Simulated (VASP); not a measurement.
Write the native input for VASP 6.6.1 that does the following.

```
Task                   : single point
Functional             : revPBE
Potentials or basis    : VASP PAW PBE potentials, release 64 (Si)
Cutoff                 : 520 eV
k mesh                 : 4 × 4 × 4
Occupations            : fermi-dirac, width 0.05 eV
Spin                   : no spin polarisation
Dipole correction      : no
Further INCAR settings : ALGO = Normal; EDIFF = 1e-06; NBANDS = 26
```

The structure of Si lies in POSCAR:

```
Si
1.0
   -3.3432103938      3.3432103938      3.3432103938
    3.3432103938     -3.3432103938      3.3432103938
    3.3432103938      3.3432103938     -3.3432103938
Si
8
Direct
    0.2026414038      0.2026414038      0.2026414038
    0.5000000000      1.0000000000      0.2973585962
    0.2973585962      0.5000000000      0.0000000000
    1.0000000000      0.2973585962      0.5000000000
    0.7973585962      0.7973585962      0.7973585962
    0.5000000000      1.0000000000      0.7026414038
    0.7026414038      0.5000000000      0.0000000000
    1.0000000000      0.7026414038      0.5000000000
```

This isn't the form of Si at room conditions, which is diamond.

The input as run:

INCAR

```
PREC = Accurate
ENCUT = 520
EDIFF = 1E-6
ISMEAR = -1
SIGMA = 0.05
LREAL = F
LASPH = T
NELM = 80
ALGO = Normal
ISIF = 2
LWAVE = F
LCHARG = F
GGA = RE
NBANDS = 26
```

KPOINTS

```
Automatic mesh
0
Gamma
  4 4 4
```

Potentials or basis: VASP PAW PBE potentials, release 64 (Si).

Command:

```bash
$ cat potpaw_PBE.64/Si/POTCAR > POTCAR
$ mpirun -np 1 vasp_std > vasp.out
```

It gave:

* Pressure: -0.2 GPa
* Largest force: 0.006 eV/Å
* Band gap on the k mesh: none (metal or under the smearing width)

Caveat: the PAW data sets were made with another functional, which shifts forces and pressure a little.

Wall time 17 s on 1 thread of Intel(R) Xeon(R) 6975P-C (Granite Rapids), with other jobs on the host, peak memory 0.29 GiB.
